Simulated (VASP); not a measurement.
# GdY with LDA: from relaxation to properties

Aim: relax GdY, then compute properties on the relaxed cell. The steps: relaxing cell and atoms (LDA), second relaxation, density, ELF and potential (LDA), band structure (LDA), density of states (LDA), band structure (LDA + SOC), elastic tensor by finite strains (LDA) and independent-particle dielectric function (LDA). The cell is invented: it takes the structure of COD entry 1537612, YSb (space group 225 there), with some of its atoms replaced by other elements, volume scaled by an estimate. It may not be a known or stable phase.

Method: LDA, spin-polarised from a ferromagnetic start (one magnetic atom a cell); plane waves and PAW (Gd, Y_sv), in the first sound run; inputs show where later runs differ, in VASP 6.6.1.

## (1) The starting structure

Before any relaxation, the start is as follows. It takes space group Fm-3m (No. 225, cubic). Conventional cell: a = 5.831 Å, b = 5.831 Å, c = 5.831 Å, α = 90.00°, β = 90.00°, γ = 90.00°. Nearest to Gd lie 6 Y at 2.92 Å. Nearest to Y lie 6 Gd at 2.92 Å. It derives from YSb. it takes the structure of COD entry 1537612, YSb (space group 225 there), with some of its atoms replaced by other elements, volume scaled by an estimate. Farther neighbours are not listed.

Coordinates:

```xyz
2
Lattice="0.0000 2.9153 2.9153 2.9153 0.0000 2.9153 2.9153 2.9153 0.0000" Properties=species:S:1:pos:R:3 pbc="T T T"
Gd    0.0000    0.0000    0.0000
Y     2.9153    2.9153    2.9153
```

## (2) Relaxing cell and atoms (LDA)

Properties are meant for the cell that this level of theory prefers, so cell and atoms are relaxed first (ISIF = 3) until forces and stress are small; EDIFFG sets the threshold. LDA, the lowest rung, knows the local density alone.

File INCAR:

```
SYSTEM = GdY
PREC = Accurate
ENCUT = 450
EDIFF = 1E-06
NELM = 100
ISMEAR = 1
SIGMA = 0.2
LREAL = .FALSE.
ALGO = Normal
GGA = CA
ISPIN = 2
MAGMOM = 7 0
LMAXMIX = 6
LORBIT = 11
LWAVE = .FALSE.
LCHARG = .FALSE.
IBRION = 2
NSW = 60
ISIF = 3
EDIFFG = -0.01
```

File POSCAR:

```
GdY
1.0
    0.0000000000      2.9153210000      2.9153210000
    2.9153210000      0.0000000000      2.9153210000
    2.9153210000      2.9153210000      0.0000000000
Gd Y
1 1
Direct
    0.0000000000      0.0000000000      0.0000000000
    0.5000000000      0.5000000000      0.5000000000
```

File KPOINTS:

```
Automatic mesh
0
Gamma
6 6 6
0 0 0
```

The projector-augmented-wave data sets are Gd and Y_sv (PBE family, release 64).

Started as:

```bash
$ mpirun -np 1 vasp_std
```

Planned after this: second relaxation; density, ELF and potential (LDA); band structure (LDA); density of states (LDA); band structure (LDA + SOC); elastic tensor by finite strains (LDA); independent-particle dielectric function (LDA).

What does the calculation give for the relaxed volume and largest site moment (6×6×6 mesh)?

With LDA, GdY relaxes to 29.92 Å³/atom in space group Fm-3m, comes out as a metal and keeps moments of up to 6.96 μB (6×6×6 mesh). Not obtained: band structure (LDA + SOC), because the run hit its time limit. Not obtained: elastic tensor by finite strains (LDA), because the run hit its time limit.

* relaxed volume: 29.92 Å³/atom
* moment of the cell (6×6×6 mesh): 7.73 μB
* largest site moment (6×6×6 mesh): 6.96 μB on Gd1
* band gap: none, a metal

Band structure (LDA), spin up: Of the bands kept, 3 cross the Fermi level on this path. Band structure (LDA), spin down: Spin down: Of the bands kept, 4 cross the Fermi level on this path. LASPH was switched on together with spin-orbit coupling, so shifts put down to the coupling hold both changes. Spin-orbit coupling is left out, and with elements this heavy it would split and shift bands near the Fermi level. The k-sampling is coarse for a metal, so the Fermi level, moments, pressures and the shape of the cell carry errors. Only the typed magnetic starts were tried, so the magnetic ground state may differ and with it the other results. No search among competing phases was made. All values are for a static lattice at zero temperature.

Wall times in the study that this comes from, which may hold more runs than are used here (VASP, LDA, spin-polarised, GdY, 2 atoms, cutoff 450 eV), all on 1 MPI rank of AMD EPYC 7R43 (Zen 3), shared host:

| run | k-mesh | runs | wall time |
| --- | --- | --- | --- |
| cell relaxation | 6×6×6 | 2 | 5.8 to 7.1 min each |
| SCF | 6×6×6 | 1 | 2 min |
| SCF and bands | 6×6×6 | 1 | 8.7 min |
| SCF and DOS | 8×8×8 | 1 | 3.1 min |
| SCF and optical response | 8×8×8 | 1 | 7.7 min |

[Lines on the potential files, build, host, timing and source positions are cut from VASP's logs without a mark.]

[Logs are printed without paths, hosts, clocks, repeated set-up lines and the standing remarks that a program may print on its own settings, such as how far it seeks lower states.]

[Hosts, paths, dates, database ids (printed as entryN), source tags and the programs' standing remarks are cut or masked in the printed files.]

[A measured line is paired with the nearest computed mode of its activity, which favours agreement.]

[In band tables of VASP the shares of atoms and orbitals are scaled to a sum of 1 inside the atoms' spheres.]
